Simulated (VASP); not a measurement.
# Fe2O3 (Hematite): cell size against the level of theory, part 2 of 4

How close do the usual functionals, with and without dispersion, come to the cell of Fe2O3 (Hematite)? The start is a cell from a database of measured crystal structures.

VASP 6.6.1, plane waves and PAW; the level of theory is named at each step.

Still holding for the runs below: The magnetic state follows from one typed start and may not be the lowest. Experiment finds antiferromagnetic order in this phase (below 260 K, pmc:7729397), so this ferromagnetic run describes another state.

So far: Set-up; Relaxation with LDA.

### Step 2. Relaxation with LDA (continued)

Level of this step: LDA, spin-polarised from a ferromagnetic start; plane waves and PAW (Fe, O) (VASP).

The steps of the relaxation:

| step | energy less that of the first step (eV) | largest force (eV/Å) | pressure (GPa) | volume (Å³) |
| --- | --- | --- | --- | --- |
| 1 | 0.0000 | 1.1867 | -28.39 | 100.91 |
| 2 | -2.4586 | 1.1695 | 26.80 | 76.98 |
| 3 | -2.8254 | 1.2796 | 4.94 | 81.42 |
| 4 | -2.8282 | 1.2937 | -0.02 | 82.65 |
| 5 | -2.8316 | 1.2880 | 2.19 | 82.09 |
| 6 | -3.0015 | 0.4433 | 2.56 | 81.96 |
| 7 | -3.0016 | 0.4490 | 2.56 | 81.95 |
| 8 | -3.0349 | 0.0318 | -3.83 | 83.42 |
| 9 | -3.0373 | 0.1151 | -2.58 | 83.12 |
| 10 | -3.0545 | 0.0914 | 0.39 | 82.23 |
| 11 | -3.0546 | 0.0822 | 0.27 | 82.27 |
| 12 | -3.0587 | 0.0310 | 0.28 | 82.29 |
| 13 | -3.0599 | 0.0485 | 0.30 | 82.30 |
| 14 | -3.0600 | 0.0141 | -0.49 | 82.49 |
| 15 | -3.0602 | 0.0131 | -0.17 | 82.41 |
| 16 | -3.0602 | 0.0103 | 0.10 | 82.34 |
| 17 | -3.0602 | 0.0045 | 0.00 | 82.37 |

| conventional cell, symmetrised | before | after | change |
| --- | --- | --- | --- |
| a (Å) | 5.038 | 4.662 | -7.5 % |
| b (Å) | 5.038 | 4.662 | -7.5 % |
| c (Å) | 13.772 | 13.127 | -4.7 % |
| volume (Å³/atom) | 10.09 | 8.24 | -18.4 % |

The atoms that moved most (Å, as changes of fractional coordinates times the final cell):

| atom | dx | dy | dz | length |
| --- | --- | --- | --- | --- |
| Fe2 | 0.000 | 0.000 | 0.126 | 0.126 |
| Fe1 | 0.000 | 0.000 | -0.126 | 0.126 |
| Fe4 | 0.000 | 0.000 | -0.126 | 0.126 |
| Fe3 | 0.000 | 0.000 | 0.126 | 0.126 |
| O6 | -0.019 | 0.033 | 0.000 | 0.038 |
| O7 | -0.019 | -0.033 | 0.000 | 0.038 |
| O10 | 0.019 | 0.033 | 0.000 | 0.038 |
| O9 | 0.019 | -0.033 | 0.000 | 0.038 |

Final coordinates:

```xyz
10
Lattice="2.3311 1.3459 4.3755 -2.3311 1.3459 4.3755 0.0000 -2.6918 4.3755" Properties=species:S:1:pos:R:3 pbc="T T T"
Fe    0.0000    0.0000    4.5380
Fe    0.0000    0.0000    2.0253
Fe    0.0000    0.0000    8.5887
Fe    0.0000    0.0000   11.1013
O    -0.8670    1.3459    7.6572
O    -0.7321   -1.4238    7.6572
O     1.5991    0.0779    7.6572
O     0.8670   -1.3459    5.4694
O     0.7321    1.4238    5.4694
O    -1.5991   -0.0779    5.4694
```

This step gave:

```
electrons                                         : 68
bands                                             : 56
irreducible k points                              : 44
symmetry operations                               : 12
free energy (TOTEN)                               : -85.1179 eV
energy at zero smearing                           : -85.0826 eV
Fermi energy                                      : 5.965 eV
pressure                                          : 0.002551 GPa
moment of the cell, from the last line of the log : 3.998 μB
metallic                                          : yes
SCF cycles over all ionic steps                   : 134
```

Spin moment in the PAW sphere by atom:

| atom | spin moment in the PAW sphere (μB) |
| --- | --- |
| Fe1 | 0.926 |
| Fe2 | 0.926 |
| Fe3 | 0.926 |
| Fe4 | 0.926 |
| O5 | 0.035 |
| O6 | 0.035 |
| O7 | 0.035 |
| O8 | 0.035 |
| O9 | 0.035 |
| O10 | 0.035 |

It ends with a largest force of 0.005 eV/Å and a pressure of 0.00 GPa. The volume lies -18.4 % from that of the database's start, which holds the thermal and zero-point expansion of its experiment. That is far more than a functional's usual error. The conventional cell has a = 4.662 and c = 13.127 Å. The largest moment is 0.93 μB.

### Step 3. Relaxation with PBEsol

This step: PBEsol, spin-polarised from a ferromagnetic start; plane waves and PAW (Fe, O) (VASP 6.6.1).

PBEsol restores the gradient expansion of exchange and is tuned for the cells of solids.

Contents of INCAR:

```
SYSTEM = Fe2O3
PREC = Accurate
ENCUT = 560
EDIFF = 1E-06
NELM = 100
ISMEAR = -1
SIGMA = 0.05
LREAL = .FALSE.
ALGO = Normal
GGA = PS
NBANDS = 56
ISPIN = 2
MAGMOM = 3 3 3 3 0 0 0 0 0 0
LASPH = .TRUE.
LMAXMIX = 4
LORBIT = 11
LWAVE = .FALSE.
LCHARG = .FALSE.
KPAR = 8
IBRION = 2
NSW = 60
ISIF = 3
EDIFFG = -0.01
```

Contents of POSCAR:

```
Fe2O3
1.0
    2.5190000000      1.4543453281      4.5906666667
   -2.5190000000      1.4543453281      4.5906666667
    0.0000000000     -2.9086906562      4.5906666667
Fe O
4 6
Direct
    0.3553000000      0.3553000000      0.3553000000
    0.1447000000      0.1447000000      0.1447000000
    0.6447000000      0.6447000000      0.6447000000
    0.8553000000      0.8553000000      0.8553000000
    0.5559000000      0.9441000000      0.2500000000
    0.2500000000      0.5559000000      0.9441000000
    0.9441000000      0.2500000000      0.5559000000
    0.4441000000      0.0559000000      0.7500000000
    0.7500000000      0.4441000000      0.0559000000
    0.0559000000      0.7500000000      0.4441000000
```

Contents of KPOINTS:

```
Automatic mesh
0
Gamma
7 7 7
0 0 0
```

The projector-augmented-wave data sets are Fe and O (PBE family, release 64).

Started as:

```bash
$ mpirun -np 8 vasp_std
```

What it wrote:

```text
[banner, memory and clock lines left out]
running    8 mpi-ranks, on    1 nodes
 distrk:  each k-point on    1 cores,    8 groups
 distr:  one band on    1 cores,    1 groups

 POSCAR found type information on POSCAR FeO
 POSCAR found :  2 types and      10 ions
 [... a notice as in an earlier step ...]

 [... a notice as in an earlier step ...]

 LDA part: xc-table for (Slater+PW92), standard interpolation
 POSCAR, INCAR and KPOINTS ok, starting setup
 FFT: planning ... GRIDC
 FFT: planning ... GRID_SOFT
 FFT: planning ... GRID
 WAVECAR not read
 entering main loop
       N       E                     dE             d eps       ncg     rms          rms(c)
DAV:   1     0.804476607112E+03    0.80448E+03   -0.31287E+04  9864   0.152E+03
DAV:   2     0.340631110998E+02   -0.77041E+03   -0.69144E+03 10008   0.399E+02
DAV:   3    -0.915156530267E+02   -0.12558E+03   -0.11498E+03 10912   0.175E+02
DAV:   4    -0.981886825645E+02   -0.66730E+01   -0.65347E+01 12128   0.433E+01
DAV:   5    -0.983351879195E+02   -0.14651E+00   -0.14636E+00 11128   0.637E+00    0.442E+01
DAV:   6    -0.922542655513E+02    0.60809E+01   -0.10086E+02 13792   0.110E+02    0.646E+01
DAV:   7    -0.795001924650E+02    0.12754E+02   -0.50762E+01 12448   0.111E+02    0.225E+01
DAV:   8    -0.781496387795E+02    0.13506E+01   -0.86397E+00 13952   0.264E+01    0.123E+01
DAV:   9    -0.782820449706E+02   -0.13241E+00   -0.20320E+00 16224   0.226E+01    0.865E+00
DAV:  10    -0.780456700315E+02    0.23637E+00   -0.77869E-01 14328   0.112E+01    0.385E+00
DAV:  11    -0.779716097254E+02    0.74060E-01   -0.20242E-01 15376   0.617E+00    0.448E-01
DAV:  12    -0.779755268784E+02   -0.39172E-02   -0.43281E-02 12464   0.118E+00    0.303E-01
DAV:  13    -0.779752990849E+02    0.22779E-03   -0.99324E-04 12496   0.249E-01    0.221E-01
DAV:  14    -0.779754014548E+02   -0.10237E-03   -0.28339E-04 13160   0.239E-01    0.141E-01
DAV:  15    -0.779754360564E+02   -0.34602E-04   -0.49861E-05 11936   0.411E-02    0.132E-01
DAV:  16    -0.779755285173E+02   -0.92461E-04   -0.73871E-05 13752   0.130E-01    0.919E-02
DAV:  17    -0.779755522983E+02   -0.23781E-04   -0.12014E-04 15032   0.135E-01    0.252E-02
DAV:  18    -0.779755510372E+02    0.12611E-05   -0.31138E-05 12864   0.393E-02    0.122E-02
DAV:  19    -0.779755522400E+02   -0.12028E-05   -0.56100E-06  9136   0.308E-02    0.405E-03
DAV:  20    -0.779755522467E+02   -0.67030E-08   -0.73686E-07  5952   0.571E-03
   1 F= -.77975552E+02 E0= -.77923295E+02  d E =-.779756E+02  mag=    13.2955
 curvature:   0.00 expect dE= 0.000E+00 dE for cont linesearch  0.000E+00
 trial: gam= 0.00000 g(F)=  0.190E+00 g(S)=  0.104E+01 ort = 0.000E+00 (trialstep = 0.100E+01)
 search vector abs. value=  0.123E+01
 bond charge predicted
       N       E                     dE             d eps       ncg     rms          rms(c)
DAV:   1    -0.843698425585E+02   -0.63943E+01   -0.16500E+02 11776   0.900E+01    0.250E+01
DAV:   2    -0.792358825402E+02    0.51340E+01   -0.15865E+01 12152   0.241E+01    0.105E+01
DAV:   3    -0.791590631781E+02    0.76819E-01   -0.21342E+00 12088   0.771E+00    0.890E+00
DAV:   4    -0.792179523991E+02   -0.58889E-01   -0.25302E-01 12344   0.619E+00    0.612E+00
DAV:   5    -0.792398091575E+02   -0.21857E-01   -0.21576E-02 12544   0.182E+00    0.580E+00
DAV:   6    -0.794203542465E+02   -0.18055E+00   -0.10572E-01 13464   0.479E+00    0.348E+00
DAV:   7    -0.794071185490E+02    0.13236E-01   -0.69335E-02 15520   0.259E+00    0.185E+00
DAV:   8    -0.794086255051E+02   -0.15070E-02   -0.39904E-02 14184   0.225E+00    0.206E+00
DAV:   9    -0.794210088604E+02   -0.12383E-01   -0.66150E-03 13640   0.125E+00    0.346E-01
DAV:  10    -0.794208736916E+02    0.13517E-03   -0.97423E-04 13088   0.294E-01    0.306E-01
DAV:  11    -0.794211620672E+02   -0.28838E-03   -0.22462E-04 15128   0.216E-01    0.914E-02
DAV:  12    -0.794211316575E+02    0.30410E-04   -0.10927E-04 15256   0.104E-01    0.113E-01
DAV:  13    -0.794211710197E+02   -0.39362E-04   -0.28805E-05 14408   0.601E-02    0.119E-02
DAV:  14    -0.794211714728E+02   -0.45308E-06   -0.27041E-06  9368   0.109E-02
   2 F= -.79421171E+02 E0= -.79383239E+02  d E =-.144562E+01  mag=     4.0034
[... from here on, the cycles between the ionic steps are left out ...]
   3 F= -.64743575E+02 E0= -.64713899E+02  d E =0.132320E+02  mag=     2.2382
   4 F= -.79538006E+02 E0= -.79502208E+02  d E =-.156245E+01  mag=     4.0007
   5 F= -.79598334E+02 E0= -.79563723E+02  d E =-.162278E+01  mag=     4.0000
   6 F= -.79599622E+02 E0= -.79564873E+02  d E =-.162407E+01  mag=     4.0000
   7 F= -.79742917E+02 E0= -.79706678E+02  d E =-.143294E+00  mag=     4.0001
   8 F= -.79744792E+02 E0= -.79708416E+02  d E =-.145170E+00  mag=     4.0001
   9 F= -.79755277E+02 E0= -.79718085E+02  d E =-.104857E-01  mag=     4.0018
  10 F= -.79779876E+02 E0= -.79743074E+02  d E =-.350847E-01  mag=     4.0005
  11 F= -.79794500E+02 E0= -.79758094E+02  d E =-.146237E-01  mag=     4.0005
  12 F= -.79795407E+02 E0= -.79759171E+02  d E =-.155309E-01  mag=     4.0006
  13 F= -.79799037E+02 E0= -.79762616E+02  d E =-.363018E-02  mag=     4.0006
  14 F= -.79799388E+02 E0= -.79762898E+02  d E =-.398061E-02  mag=     4.0006
  15 F= -.79799322E+02 E0= -.79762684E+02  d E =0.654066E-04  mag=     4.0008
  16 F= -.79799569E+02 E0= -.79763006E+02  d E =-.180891E-03  mag=     4.0007
 curvature:  -0.31 expect dE=-0.315E-04 dE for cont linesearch -0.353E-07
 trial: gam= 0.15351 g(F)=  0.504E-04 g(S)=  0.527E-04 ort =-0.100E-04 (trialstep = 0.995E+00)
 search vector abs. value=  0.121E-03
 bond charge predicted
       N       E                     dE             d eps       ncg     rms          rms(c)
DAV:   1    -0.797996497322E+02   -0.81177E-04   -0.16128E-02 10624   0.564E-01    0.831E-02
DAV:   2    -0.797996270908E+02    0.22641E-04   -0.33085E-04 12904   0.126E-01    0.416E-02
DAV:   3    -0.797996215145E+02    0.55762E-05   -0.29732E-05 14528   0.531E-02    0.297E-02
DAV:   4    -0.797996198382E+02    0.16763E-05   -0.76074E-06 11112   0.438E-02    0.109E-02
DAV:   5    -0.797996192650E+02    0.57321E-06   -0.20096E-06  8216   0.198E-02
  17 F= -.79799619E+02 E0= -.79763072E+02  d E =-.505391E-04  mag=     4.0007
 trial-energy change:   -0.000051  1 .order   -0.000055   -0.000101   -0.000008
 step:   1.1253(harm=  1.0854)  dis= 0.00095  next Energy=   -79.799620 (dE=-0.511E-04)
 reached required accuracy - stopping structural energy minimisation
```

Elapsed: 20 min, on 8 MPI ranks of AMD EPYC 7R43, shared host; peak memory 4.7 GiB.

OUTCAR, selected parts (step 3):

```text
 Found     44 irreducible k-points:

   NELECT =      68.0000    total number of electrons

 E-fermi :   5.9132

 spin component 1
 k-point     1 :       0.0000    0.0000    0.0000
  band No.  band energies     occupation
    ...
     32       4.3808      1.00000
     33       5.0341      1.00000
     34       5.3941      0.99997
     35       5.3941      0.99997
     36       5.4536      0.99990
     37       6.3678      0.00011
     38       6.3678      0.00011
     39       6.5112      0.00001
     40       6.5112      0.00001
     41       8.2144      0.00000
    ...

 k-point     2 :       0.1429    0.0000   -0.0000
  band No.  band energies     occupation
    ...
     32       4.4648      1.00000
     33       5.0697      1.00000
     34       5.3098      0.99999
     35       5.3746      0.99998
     36       5.4932      0.99978
     37       6.3650      0.00012
     38       6.3707      0.00011
     39       6.5870      0.00000
     40       6.6646      0.00000
     41       8.0757      0.00000
    ...

 k-point     3 :       0.2857    0.0000   -0.0000
  band No.  band energies     occupation
    ...
     32       4.6948      1.00000
     33       5.0579      1.00000
     34       5.1175      1.00000
     35       5.2764      1.00000
     36       5.4311      0.99993
     37       6.5220      0.00001
     38       6.5967      0.00000
     39       6.6838      0.00000
     40       6.9941      0.00000
     41       7.7125      0.00000
    ...

 k-point     4 :       0.4286    0.0000   -0.0000
  band No.  band energies     occupation
    ...
     32       4.9329      1.00000
     33       4.9620      1.00000
     34       4.9841      1.00000
     35       5.0849      1.00000
     36       5.2367      1.00000
     37       6.7734      0.00000
     38       6.8490      0.00000
     39       7.1013      0.00000
     40       7.1807      0.00000
     41       7.3349      0.00000
    ...

  Total       -0.0053657     -0.0053657      0.0162054      0.0000000      0.0000000     -0.0000000
  in kB       -0.1016693     -0.1016693      0.3070618      0.0000000      0.0000000     -0.0000000
  external PRESSURE =       0.0345744 kB  Pullay stress =       0.0000000 kB

  energy-cutoff  :      560.00
  volume of cell :       84.56
      direct lattice vectors                 reciprocal lattice vectors
     2.354480294  1.359359831  4.403161160     0.212361089  0.122606732  0.075703187
    -2.354480294  1.359359831  4.403161160    -0.212361089  0.122606732  0.075703187
     0.000000000 -2.718719663  4.403161160     0.000000000 -0.245213464  0.075703187

 POSITION                                       TOTAL-FORCE (eV/Angst)
 -----------------------------------------------------------------------------------
      0.00000      0.00000      4.56458         0.000000      0.000000     -0.001260
      0.00000      0.00000      2.04017         0.000000      0.000000      0.001260
      0.00000      0.00000      8.64491         0.000000      0.000000      0.001260
      0.00000      0.00000     11.16932         0.000000      0.000000     -0.001260
     -0.87658      1.35936      7.70553        -0.003297     -0.000000      0.000000
     -0.73895     -1.43882      7.70553         0.001648     -0.002855     -0.000000
      1.61553      0.07946      7.70553         0.001648      0.002855     -0.000000
      0.87658     -1.35936      5.50395         0.003297     -0.000000      0.000000
      0.73895      1.43882      5.50395        -0.001648      0.002855     -0.000000
     -1.61553     -0.07946      5.50395        -0.001648     -0.002855     -0.000000
 -----------------------------------------------------------------------------------
    total drift:                               -0.000000      0.000000     -0.000000

  FREE ENERGIE OF THE ION-ELECTRON SYSTEM (eV)
  ---------------------------------------------------
  free  energy   TOTEN  =       -79.7996192650 eV

  energy  without entropy=      -79.7265256434  energy(sigma->0) =      -79.76307245

 total charge
# of ion       s       p       d       tot
------------------------------------------
    1        0.433   0.706   6.366   7.505
    2        0.433   0.706   6.366   7.505
    3        0.433   0.706   6.366   7.505
    4        0.433   0.706   6.366   7.505
    5        1.552   3.452   0.000   5.004
    6        1.552   3.452   0.000   5.004
    7        1.552   3.452   0.000   5.004
    8        1.552   3.452   0.000   5.004
    9        1.552   3.452   0.000   5.004
   10        1.552   3.452   0.000   5.004
--------------------------------------------------
tot         11.046  23.536  25.465  60.047

 magnetization (x)
# of ion       s       p       d       tot
------------------------------------------
    1        0.006   0.010   0.922   0.939
    2        0.006   0.010   0.922   0.939
    3        0.006   0.010   0.922   0.939
    4        0.006   0.010   0.922   0.939
    5        0.000   0.030   0.000   0.030
    6        0.000   0.030   0.000   0.030
    7        0.000   0.030   0.000   0.030
    8        0.000   0.030   0.000   0.030
    9        0.000   0.030   0.000   0.030
   10        0.000   0.030   0.000   0.030
--------------------------------------------------
tot          0.027   0.221   3.690   3.937

[... 9 parts as in an earlier step ...]

[... 9 further parts left out ...]
```

CONTCAR:

```
Fe2O3
   1.00000000000000
     2.3544802935724327    1.3593598313048156    4.4031611600596881
    -2.3544802935724327    1.3593598313048156    4.4031611600596881
     0.0000000000000000   -2.7187196626096313    4.4031611600596881
  Fe              O
     4     6
Direct
     0.3455529248326818    0.3455529248326818    0.3455529248326818
     0.1544470751673183    0.1544470751673183    0.1544470751673183
     0.6544470751673183    0.6544470751673183    0.6544470751673183
     0.8455529248326817    0.8455529248326817    0.8455529248326817
     0.5638490218126141    0.9361509781873859    0.2500000000000000
     0.2499999999999957    0.5638490218126099    0.9361509781873943
     0.9361509781873901    0.2500000000000042    0.5638490218126057
     0.4361509781873861    0.0638490218126139    0.7500000000000000
     0.7500000000000042    0.4361509781873902    0.0638490218126055
     0.0638490218126098    0.7499999999999958    0.4361509781873944
```

The PAW data sets were made with PBE, which is usual practice but a small mismatch for other functionals.

Relaxation path:

| step | energy less that of the first step (eV) | largest force (eV/Å) | pressure (GPa) | volume (Å³) |
| --- | --- | --- | --- | --- |
| 1 | 0.0000 | 0.9826 | -13.49 | 100.91 |
| 2 | -1.4456 | 1.0354 | -12.69 | 89.00 |
| 3 | 13.2320 | 5.3629 | 252.03 | 58.97 |
| 4 | -1.5625 | 1.2111 | -4.78 | 86.29 |
| 5 | -1.6228 | 1.0945 | 4.41 | 83.59 |
| 6 | -1.6241 | 1.1113 | 3.20 | 83.91 |
| 7 | -1.7674 | 0.4147 | 4.39 | 83.60 |
| 8 | -1.7692 | 0.3886 | 4.15 | 83.63 |
| 9 | -1.7797 | 0.0690 | -6.02 | 86.39 |
| 10 | -1.8043 | 0.1329 | -1.56 | 85.12 |
| 11 | -1.8189 | 0.0662 | -0.30 | 84.65 |
| 12 | -1.8199 | 0.0936 | 0.15 | 84.50 |
| 13 | -1.8235 | 0.0242 | 0.25 | 84.48 |
| 14 | -1.8238 | 0.0269 | 0.35 | 84.47 |
| 15 | -1.8238 | 0.0096 | -0.57 | 84.72 |
| 16 | -1.8240 | 0.0151 | -0.09 | 84.58 |
| 17 | -1.8241 | 0.0033 | 0.00 | 84.56 |

| conventional cell, symmetrised | before | after | change |
| --- | --- | --- | --- |
| a (Å) | 5.038 | 4.709 | -6.5 % |
| b (Å) | 5.038 | 4.709 | -6.5 % |
| c (Å) | 13.772 | 13.209 | -4.1 % |
| volume (Å³/atom) | 10.09 | 8.46 | -16.2 % |

The atoms that moved most (Å, as changes of fractional coordinates times the final cell):

| atom | dx | dy | dz | length |
| --- | --- | --- | --- | --- |
| Fe1 | 0.000 | 0.000 | -0.129 | 0.129 |
| Fe2 | 0.000 | 0.000 | 0.129 | 0.129 |
| Fe3 | 0.000 | 0.000 | 0.129 | 0.129 |
| Fe4 | 0.000 | 0.000 | -0.129 | 0.129 |
| O6 | -0.019 | 0.032 | 0.000 | 0.037 |
| O7 | -0.019 | -0.032 | 0.000 | 0.037 |
| O10 | 0.019 | 0.032 | 0.000 | 0.037 |
| O9 | 0.019 | -0.032 | 0.000 | 0.037 |

Final coordinates:

```cif
data_structure
_symmetry_space_group_name_H-M 'P 1'
_symmetry_Int_Tables_number 1
_cell_length_a 5.1749
_cell_length_b 5.1749
_cell_length_c 5.1749
_cell_angle_alpha 54.128
_cell_angle_beta 54.128
_cell_angle_gamma 54.128
_cell_volume 84.56
loop_
_atom_site_label
_atom_site_type_symbol
_atom_site_fract_x
_atom_site_fract_y
_atom_site_fract_z
_atom_site_occupancy
Fe1 Fe 0.34555 0.34555 0.34555 1
Fe2 Fe 0.15445 0.15445 0.15445 1
Fe3 Fe 0.65445 0.65445 0.65445 1
Fe4 Fe 0.84555 0.84555 0.84555 1
O5 O 0.56385 0.93615 0.25000 1
O6 O 0.25000 0.56385 0.93615 1
O7 O 0.93615 0.25000 0.56385 1
O8 O 0.43615 0.06385 0.75000 1
O9 O 0.75000 0.43615 0.06385 1
O10 O 0.06385 0.75000 0.43615 1
```

Numbers from this step:

```yaml
free_energy_toten: -79.7996 eV
energy_at_zero_smearing: -79.7631 eV
fermi_energy: 5.913 eV
pressure: 0.003457 GPa
moment_of_the_cell_from_the_last_line_of_the_log: 4.001 μB
scf_cycles_over_all_ionic_steps: 153
```

It ends at 8.456 Å³/atom, -16.2 % from the start, with 0.00 GPa left. The conventional cell has a = 4.709 and c = 13.209 Å. The largest moment is 0.94 μB. That is far more than a functional's usual error.

[end of part 2 of 4]

[Lines on the potential files, build, host, timing and source positions are cut from VASP's logs without a mark.]

[Logs are printed without paths, hosts, clocks, repeated set-up lines and the standing remarks that a program may print on its own settings, such as how far it seeks lower states.]

[Hosts, paths, dates, database ids (printed as entryN), source tags and the programs' standing remarks are cut or masked in the printed files.]

[A measured line is paired with the nearest computed mode of its activity, which favours agreement.]

[In band tables of VASP the shares of atoms and orbitals are scaled to a sum of 1 inside the atoms' spheres.]
